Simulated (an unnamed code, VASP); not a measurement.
## CdGeAs2: VASP beside the unnamed code

Wanted: the spread between two codes on one cell, functional and k mesh.

Main program and level: unnamed code; plane waves, with VASP 6.6.1 beside it; single point at PBE.

## 1. Set-up

It takes space group I-42d (No. 122, tetragonal). Conventional cell: a = 5.978 Å, b = 5.978 Å, c = 11.329 Å, α = 90.00°, β = 90.00°, γ = 90.00°. Cd has 4 As at 2.65 Å nearest. Nearest to As lie 2 Ge at 2.45 Å and 2 Cd at 2.65 Å. Nearest to Ge lie 4 As at 2.45 Å. Farther neighbours are not listed.

## 2. VASP: single point, PBE

With cell and atoms fixed, the geometry can't cause a difference; cores, projectors, grids and the points listed under the comparison can.

Lines of VASP's logs that name or quote its potential files are left out.

INCAR reads:

```
SYSTEM = CdGeAs2
PREC = Accurate
ENCUT = 410
EDIFF = 1E-06
NELM = 100
ISMEAR = -1
SIGMA = 0.05
LREAL = .FALSE.
ALGO = Normal
GGA = PE
NBANDS = 44
LORBIT = 11
LWAVE = .FALSE.
LCHARG = .FALSE.
KPAR = 4
ISIF = 2
```

POSCAR reads:

```
CdGeAs2
1.0
   -2.9888745628      2.9888745628      5.6642966801
    2.9888745628     -2.9888745628      5.6642966801
    2.9888745628      2.9888745628     -5.6642966801
Cd As Ge
2 4 2
Direct
    0.5000000000      0.5000000000      0.0000000000
    0.2500000000      0.7500000000      0.5000000000
    0.0962175700      0.1250000000      0.4712175700
    0.3750000000      0.9037824300      0.0287824300
    0.6537824300      0.6250000000      0.5287824300
    0.8750000000      0.3462175700      0.9712175700
    0.7500000000      0.2500000000      0.5000000000
    0.0000000000      0.0000000000      0.0000000000
```

KPOINTS reads:

```
Automatic mesh
0
Gamma
6 6 6
0 0 0
```

Potentials, in the order of the species: Cd, As and Ge_d (PBE family, release 64).

Started as:

```
$ mpirun -np 4 vasp_std
```

Numbers of over 12 decimals in the logs are rounded to 6 here.

What it wrote:

```text
[banner, memory and clock lines left out]
running    4 mpi-ranks, on    1 nodes
 distrk:  each k-point on    1 cores,    4 groups
 distr:  one band on    1 cores,    1 groups

 POSCAR found type information on POSCAR CdAsGe
 POSCAR found :  3 types and       8 ions
 LDA part: xc-table for (Slater+PW92), standard interpolation
 POSCAR, INCAR and KPOINTS ok, starting setup
 FFT: planning ... GRIDC
 FFT: planning ... GRID_SOFT
 FFT: planning ... GRID
 WAVECAR not read
 entering main loop
       N       E                     dE             d eps       ncg     rms          rms(c)
DAV:   1     0.635143650277E+03    0.63514E+03   -0.29325E+04  3364   0.232E+03
DAV:   2     0.672928070730E+02   -0.56785E+03   -0.55080E+03  2672   0.728E+02
DAV:   3    -0.254326964678E+02   -0.92726E+02   -0.91478E+02  2992   0.167E+02
DAV:   4    -0.306618972237E+02   -0.52292E+01   -0.52098E+01  3148   0.465E+01
DAV:   5    -0.307706311222E+02   -0.10873E+00   -0.10865E+00  3076   0.680E+00    0.855E+00
DAV:   6    -0.299692148908E+02    0.80142E+00   -0.17380E+00  3036   0.104E+01    0.664E+00
DAV:   7    -0.298920545653E+02    0.77160E-01   -0.80466E-01  3184   0.360E+00    0.255E+00
DAV:   8    -0.298909478867E+02    0.11067E-02   -0.10113E-01  2968   0.253E+00    0.554E-01
DAV:   9    -0.298914923792E+02   -0.54449E-03   -0.15922E-02  3048   0.125E+00    0.135E-01
DAV:  10    -0.298912849670E+02    0.20741E-03   -0.27009E-03  2916   0.443E-01    0.552E-02
DAV:  11    -0.298915026370E+02   -0.21767E-03   -0.94004E-04  3212   0.151E-01    0.378E-02
DAV:  12    -0.298914652155E+02    0.37422E-04   -0.19934E-04  2656   0.111E-01    0.191E-02
DAV:  13    -0.298914747638E+02   -0.95482E-05   -0.19897E-05  2632   0.331E-02    0.113E-02
DAV:  14    -0.298914711061E+02    0.36576E-05   -0.15956E-05  2844   0.342E-02    0.830E-04
DAV:  15    -0.298914712534E+02   -0.14734E-06   -0.25670E-06  2468   0.697E-03
   1 F= -.29891471E+02 E0= -.29890898E+02  d E =-.114743E-02
```

Parts of OUTCAR (step 2):

```text
ion  position               nearest neighbor table
   1  0.500  0.500  0.000-   5 2.65   4 2.65   6 2.65   3 2.65
   2  0.250  0.750  0.500-   4 2.65   3 2.65   5 2.65   6 2.65
   3  0.096  0.125  0.471-   7 2.45   8 2.45   1 2.65   2 2.65
   4  0.375  0.904  0.029-   7 2.45   8 2.45   1 2.65   2 2.65
   5  0.654  0.625  0.529-   8 2.45   7 2.45   2 2.65   1 2.65
   6  0.875  0.346  0.971-   7 2.45   8 2.45   2 2.65   1 2.65
   7  0.750  0.250  0.500-   4 2.45   3 2.45   5 2.45   6 2.45
   8  0.000  0.000  0.000-   5 2.45   4 2.45   3 2.45   6 2.45

  LATTYP: Found a body centered tetragonal cell.
 ALAT       =     5.9777491256
 C/A-ratio  =     1.8951269319

 Subroutine GETGRP returns: Found  8 space group operations
 (whereof  4 operations were pure point group operations)

The static configuration has the point symmetry S_4 .
 The point group associated with its full space group is D_2d.

 Found     30 irreducible k-points:

   k-points           NKPTS =     30   k-points in BZ     NKDIM =     30   number of bands    NBANDS=     44

   dimension x,y,z NGX =    48 NGY =   48 NGZ =   48
   dimension x,y,z NGXF=    96 NGYF=   96 NGZF=   96

   ENCUT  =  410.0 eV  30.13 Ry    5.49 a.u.  11.67 11.67 11.67*2*pi/ulx,y,z

   NELECT =      72.0000    total number of electrons

 k-points in reciprocal lattice and weights: Automatic mesh
   0.00000000  0.00000000  0.00000000       0.005
   0.16666667 -0.00000000  0.00000000       0.037
   0.33333333 -0.00000000  0.00000000       0.037
   0.50000000 -0.00000000  0.00000000       0.019
   0.16666667  0.16666667  0.00000000       0.037
   0.33333333  0.16666667  0.00000000       0.074
   0.50000000  0.16666667  0.00000000       0.074
  -0.33333333  0.16666667 -0.00000000       0.074
  -0.16666667  0.16666667  0.00000000       0.019
[...]
-0.33333333 -0.33333333  0.33333333       0.009
   0.50000000  0.50000000  0.50000000       0.005

 average (electrostatic) potential at core
       1 -38.6375       2 -38.6375       3 -51.4368       4 -51.4368       5 -51.4368
       6 -51.4368       7 -76.5869       8 -76.5869

 E-fermi :   3.0116

 k-point     1 :       0.0000    0.0000    0.0000
  band No.  band energies     occupation
    ...
     33       0.8480      2.00000
     34       2.7437      1.99063
     35       2.8238      1.95437
     36       2.8238      1.95437
     37       3.0361      0.76056
     38       4.3039      0.00000
     39       4.7002      0.00000
     40       5.8508      0.00000
     41       5.8508      0.00000
     42       6.2860      0.00000
    ...

 k-point     2 :       0.1667   -0.0000    0.0000
  band No.  band energies     occupation
    ...
     32       0.8174      2.00000
     33       0.9649      2.00000
     34       1.4203      2.00000
     35       2.5090      1.99991
     36       2.8470      1.92833
     37       3.9831      0.00000
     38       4.7246      0.00000
     39       5.1101      0.00000
     40       5.5774      0.00000
     41       5.9116      0.00000
    ...

 k-point     3 :       0.3333   -0.0000    0.0000
  band No.  band energies     occupation
    ...
     32       0.1879      2.00000
     33       0.8241      2.00000
     34       1.4982      2.00000
     35       1.9413      2.00000
     36       2.5471      1.99982
     37       4.5576      0.00000
     38       4.9000      0.00000
     39       5.6317      0.00000
     40       5.9337      0.00000
     41       6.0592      0.00000
    ...

  Total        2.7436704      2.7436704      2.5949681      0.0000000      0.0000000      0.0000000
  in kB       21.7180665     21.7180665     20.5409838      0.0000000      0.0000000      0.0000000
  external PRESSURE =      21.3257056 kB  Pullay stress =       0.0000000 kB

  energy-cutoff  :      410.00
  volume of cell :      202.41
      direct lattice vectors                 reciprocal lattice vectors
    -2.988874563  2.988874563  5.664296680     0.000000000  0.167287047  0.088272212
     2.988874563 -2.988874563  5.664296680     0.167287047  0.000000000  0.088272212
     2.988874563  2.988874563 -5.664296680     0.167287047  0.167287047  0.000000000

 POSITION                                       TOTAL-FORCE (eV/Angst)
 -----------------------------------------------------------------------------------
      0.00000      0.00000      5.66430         0.000000      0.000000     -0.000000
      2.98887     -0.00000      2.83215        -0.000000      0.000000      0.000000
      1.49444      1.32238     -1.41607         0.000000      0.130655      0.000000
      1.66649     -1.49444      7.08037        -0.130655      0.000000     -0.000000
      1.49444      1.66649      4.24822         0.000000     -0.130655     -0.000000
      1.32238      4.48331      1.41607         0.130655      0.000000      0.000000
     -0.00000      2.98887      2.83215         0.000000      0.000000      0.000000
      0.00000      0.00000      0.00000        -0.000000      0.000000      0.000000
 -----------------------------------------------------------------------------------
    total drift:                               -0.000006     -0.000006     -0.000001

  FREE ENERGIE OF THE ION-ELECTRON SYSTEM (eV)
  ---------------------------------------------------
  free  energy   TOTEN  =       -29.8914712534 eV

  energy  without entropy=      -29.8903238218  energy(sigma->0) =      -29.89089754

 total charge
# of ion       s       p       d       tot
------------------------------------------
    1        0.493   0.349   9.510  10.352
    2        0.493   0.349   9.510  10.352
    3        1.232   1.527   0.031   2.789
    4        1.232   1.527   0.031   2.789
    5        1.232   1.527   0.031   2.789
    6        1.232   1.527   0.031   2.789
    7        1.130   1.153  10.056  12.339
    8        1.130   1.153  10.056  12.339
--------------------------------------------------
tot          8.172   9.111  39.256  56.539

[... 3 further parts left out ...]
```

At this level the cell is under a pressure of 2.1 GPa, so at these settings it is away from equilibrium.

## 3. The unnamed code: single point, PBE

The unnamed code runs on its default PAW (the set named soft_2) files.

The same cell, functional, mesh and smearing now go to the unnamed code, which takes its cutoff from its data sets.

input.yaml reads:

```yaml
crystal:
  lattice:
    - [-2.9888745628, 2.9888745628, 5.6642966801]
    - [2.9888745628, -2.9888745628, 5.6642966801]
    - [2.9888745628, 2.9888745628, -5.6642966801]
  atoms:
    - { symbol: Cd, position: [0.5, 0.5, 0.0] }
    - { symbol: Cd, position: [0.25, 0.75, 0.5] }
    - { symbol: As, position: [0.09621757, 0.125, 0.47121757] }
    - { symbol: As, position: [0.375, 0.90378243, 0.02878243] }
    - { symbol: As, position: [0.65378243, 0.625, 0.52878243] }
    - { symbol: As, position: [0.875, 0.34621757, 0.97121757] }
    - { symbol: Ge, position: [0.75, 0.25, 0.5] }
    - { symbol: Ge, position: [0.0, 0.0, 0.0] }
hamiltonian:
  xc: pbe
  pseudopotentials: { kind: paw }
kpoints:
  mp_grid: { grid: [6, 6, 6] }
scf:
  occupations: { method: fermi_dirac, width: 0.05 }
  n_extra_bands: 6
output:
  forces: true
  stress: true
  eigenvalues: true
```

Started as:

```
$ dft run input.yaml --threads 4 --pin off --max-ram 9216MiB --backend cpu --events-out ev --progress --plain --runs-dir out
```

What it wrote:

```text
scf.n_extra_bands = 6 over 64 filled bands (N_el = 128.0): the run solves 70 bands
Engine: dft, aarch64-unknown-linux-gnu
Pseudopotentials: kind: paw
Pseudopotential: Cd, paw, valence charge 20, recommended cutoff 420 eV (normal), Cd.paw
Pseudopotential: As, paw, valence charge 15, recommended cutoff 420 eV (normal), As.paw
Pseudopotential: Ge, paw, valence charge 14, recommended cutoff 420 eV (normal), Ge.paw
Functional definition: PBE
  parameter kappa = 0.804
  parameter beta = 0.066725
  exchange = pbe_x(kappa = kappa, mu = beta*pi^2/3)
  correlation = pbe_c(beta = beta)
Crystal: 8 atoms, lattice volume = 202.405 Å³
Basis set: ecut = 420 eV, 3943 PW (Γ), exchange–correlation on 96×96×96 points (8 copies of the dense FFT grid, shifted against one another)
Bands: 70, of which v1, the nominal top of the filled ones, is band 64 counted from 1 (63 counted from 0)
Symmetry: 8 space group operations
Space group: I-42d (ITA 122), of the structure as read, at distance tolerance 5.9e-5 Å
k-points: 30 of 216 (time reversal used)
Non-local potential: Cd, projectors of the file, l = 0: 3, l = 1: 2, l = 2: 2, l = 3: 1
Non-local potential: As, projectors of the file, l = 0: 2, l = 1: 2, l = 2: 3, l = 3: 1
Non-local potential: Ge, projectors of the file, l = 0: 2, l = 1: 2, l = 2: 3, l = 3: 1
PAW form: soft (Blöchl's): semilocal exchange-correlation on the pseudo side does not see the compensation charge
PAW one-centre angular grid: Cd, 590 points (default); XC on 64 Gauss nodes
PAW one-centre angular grid: As, 590 points (default); XC on 64 Gauss nodes
PAW one-centre angular grid: Ge, 590 points (default); XC on 64 Gauss nodes
Initial density: superposition of atomic densities (neutral atoms: chi_scale 0, normalization atom), corrected by the library's trained network
Initial wavefunctions: pseudopotential atomic-orbital guess
Functional: x = pbe(κ = 0.804, μ = 0.219515), c = pbe(β = 0.066725)
SCF iter   1: F=—  HF=-44524.141034 eV  |F-HF|=—  |Δ(HF+E_count)|=         —  Δρ=1.27e-3  dr2=5.23e-3  ethr=1.77e-3  ⟨swp⟩=6.0  Hψ=7316  notcnv=0
preconditioner: auto → Resta (q_TF=auto, 2.528 Å⁻¹)  ε∞=5.4  [insulator: Δε(μ)=0.192 eV  Ē_g=8.973 eV  σ=0.050 eV  W_gap=0.60  n_scr=60 (ndim 8)  ℏωp=18.8 eV  f_vac=0.125  D(μ)=0.11/eV (n_scr^D=0)  ε∞_Penn≈5.4]
SCF iter   2: F=—  HF=-44524.142246 eV  |F-HF|=—  |Δ(HF+E_count)|=   1.21e-3  Δρ=6.81e-4  dr2=1.39e-3  ethr=4.08e-6  ⟨swp⟩=2.0  Hψ=3360  notcnv=0
SCF iter   3: F=—  HF=-44524.142179 eV  |F-HF|=—  |Δ(HF+E_count)|=   6.75e-5  Δρ=2.26e-4  dr2=1.47e-4  ethr=1.09e-6  ⟨swp⟩=2.9  Hψ=3861  notcnv=0
SCF iter   4: F=—  HF=-44524.142187 eV  |F-HF|=—  |Δ(HF+E_count)|=   7.90e-6  Δρ=9.85e-5  dr2=2.66e-5  ethr=1.15e-7  ⟨swp⟩=2.0  Hψ=3753  notcnv=0
SCF iter   5: F=—  HF=-44524.142216 eV  |F-HF|=—  |Δ(HF+E_count)|=   2.96e-5  Δρ=3.31e-5  dr2=3.74e-6  ethr=2.08e-8  ⟨swp⟩=2.0  Hψ=3153  notcnv=0
SCF iter   6: F=—  HF=-44524.142219 eV  |F-HF|=—  |Δ(HF+E_count)|=   3.02e-6  Δρ=1.90e-5  dr2=5.28e-7  ethr=2.93e-9  ⟨swp⟩=2.1  Hψ=3606  notcnv=0
SCF iter   7: F=-44524.142220 eV  HF=-44524.142220 eV  |F-HF|=1.17e-7  |Δ(HF+E_count)|=   3.83e-7  Δρ=6.68e-6  dr2=8.20e-8  ethr=7.81e-11  ⟨swp⟩=6.7  Hψ=8227  notcnv=0
SCF 1 converged in 7 iterations: F = -44524.142220 eV  dr2 = 8.20e-8
  greatest PAW one-centre occupation: 1.000 electrons in one spin orbital (limit 2), on the Cd atom at site 1 (counted from 0), in its partial waves of l = 0
SCF converged after 7 iterations
Free energy (F): -44524.142220 eV
Harris-Foulkes:  -44524.142220 eV  (|F-HF|=1.17e-7)
Internal energy: -44524.141076 eV  (E = F + TS)
E sigma→0 (E₀):  -44524.141648 eV
Entropy (-TS):   -0.001144 eV (-0.143 meV/atom)
Fermi energy:    8.560307 eV
--- Per-component energies (eV) ---
  E_band       = -2322.569295
  E_kinetic    = 1643.964218
  E_local      = -20028.540922  (includes V_loc(G=0)·N_el)
  E_nonlocal   = -1779.576709
  E_hartree    = 9753.235983
  E_xc         = -821.266384
  E_vxc        = -889.233784  (∫ρ·V_xc dr)
  E_paw        = -19545.816175  (= ΣΔE_a)
  E_vpaw       = -775.667181  (= ΣTr[D̂ρ^β])
  E_aug_tail   = 0.000643  (compensation charges beyond the density's cutoff)
  E_ewald      = -13746.141730
  E_smearing   = -0.001144  (= −TS)
  E_closure    = 0.000000  (closes the sum)
  Σ components = -44524.142220   (vs F -44524.142220, Δ=0.00e0)
--- Forces (eV/Å), atoms counted from 1 ---
  atom   1  Cd    -0.00000000     0.00000000     0.00000000
  atom   2  Cd    -0.00000000    -0.00000000     0.00000000
  atom   3  As    -0.00000000     0.14255566    -0.00000000
  atom   4  As    -0.14255566     0.00000000    -0.00000000
  atom   5  As     0.00000000    -0.14255566     0.00000000
  atom   6  As     0.14255566    -0.00000000     0.00000000
  atom   7  Ge    -0.00000000    -0.00000000    -0.00000000
  atom   8  Ge    -0.00000000     0.00000000    -0.00000000
  max |Σ_I F_I| component: 3.47e-17 eV/Å
--- Stress (GPa, compression-positive) ---
        2.215623      -0.000000       0.000000
        0.000000       2.215623      -0.000000
        0.000000      -0.000000       2.108530
  P = ⅓ Tr σ = 2.1799 GPa (21.799 kbar)
--- Band table (eV; the first three rows and the last of 30) ---
  k-point 0: bands = [... 60 lower, 6.3992, 8.2931, 8.3706, 8.3706, 8.5850, 9.8604, 10.2570, 11.4088, ... 2 higher]
  k-point 1: bands = [... 60 lower, 6.4917, 6.8751, 7.9822, 8.2660, 9.6793, 10.1449, 11.2430, 11.3170, ... 2 higher]
  k-point 2: bands = [... 60 lower, 6.9439, 6.9490, 7.5465, 8.0367, 9.9560, 10.0550, 10.8663, 11.2787, ... 2 higher]
  k-point 29: bands = [... 60 lower, 6.6695, 6.6695, 7.5308, 7.5308, 9.9246, 9.9246, 10.1636, 10.1636, ... 2 higher]
```

Elapsed: 7.6 s, on 4 threads of Arm Neoverse V2, shared host; peak memory 0.79 GiB.

The column dr2 measures how far the density is from self-consistency, as an energy; F and HF (Harris–Foulkes) agree once it is small.

The run ends at a pressure of 2.18 GPa, with forces up to 0.14 eV/Å.

## 4. Comparison

Known differences besides the PAW data sets themselves: the data sets hold 128 valence electrons in the unnamed code (default PAW (the set named soft_2) files) and 72 in VASP; the cutoff is 420 eV in the unnamed code and 410 eV in VASP; VASP leaves aspherical gradient terms in its spheres out (LASPH is not set), the unnamed code keeps them. Total energies have different zeros and are not compared.

Compared:

```
              quantity  unnamed  VASP  difference
        pressure (GPa)    2.18   2.13       +0.05
gap on the k mesh (eV)   0.189  0.189       0.000
```

Forces (eV/Å; atoms numbered as in POSCAR):

```
atom       unnamed x, y, z          VASP x, y, z
 Cd1   0.000, 0.000, 0.000   0.000, 0.000, 0.000
 Cd2   0.000, 0.000, 0.000   0.000, 0.000, 0.000
 As3   0.000, 0.143, 0.000   0.000, 0.131, 0.000
 As4  -0.143, 0.000, 0.000  -0.131, 0.000, 0.000
 As5  0.000, -0.143, 0.000  0.000, -0.131, 0.000
 As6   0.143, 0.000, 0.000   0.131, 0.000, 0.000
 Ge7   0.000, 0.000, 0.000   0.000, 0.000, 0.000
 Ge8   0.000, 0.000, 0.000   0.000, 0.000, 0.000
```

The forces differ by 4.9 meV/Å r.m.s., which is 9.1 % of the r.m.s. force of 0.05 eV/Å (both taken over all components). The unnamed code's pressure holds a Pulay correction of 0.03 GPa; VASP's holds none.

## 5. Outcome

```
r.m.s. force difference (single point, PBE) : 4.9 meV/Å
```

The r.m.s. force difference is 4.9 meV/Å (single point, PBE), within the 12 meV/Å picked in this series as the mark of a large difference. How closely two codes agree says nothing of how well the functional describes the real material.

[Lines on the potential files, build, host, timing and source positions are cut from VASP's logs without a mark.]

[Logs are printed without paths, hosts, clocks, repeated set-up lines and the standing remarks that a program may print on its own settings, such as how far it seeks lower states.]

[Hosts, paths, dates, database ids (printed as entryN), source tags and the programs' standing remarks are cut or masked in the printed files.]
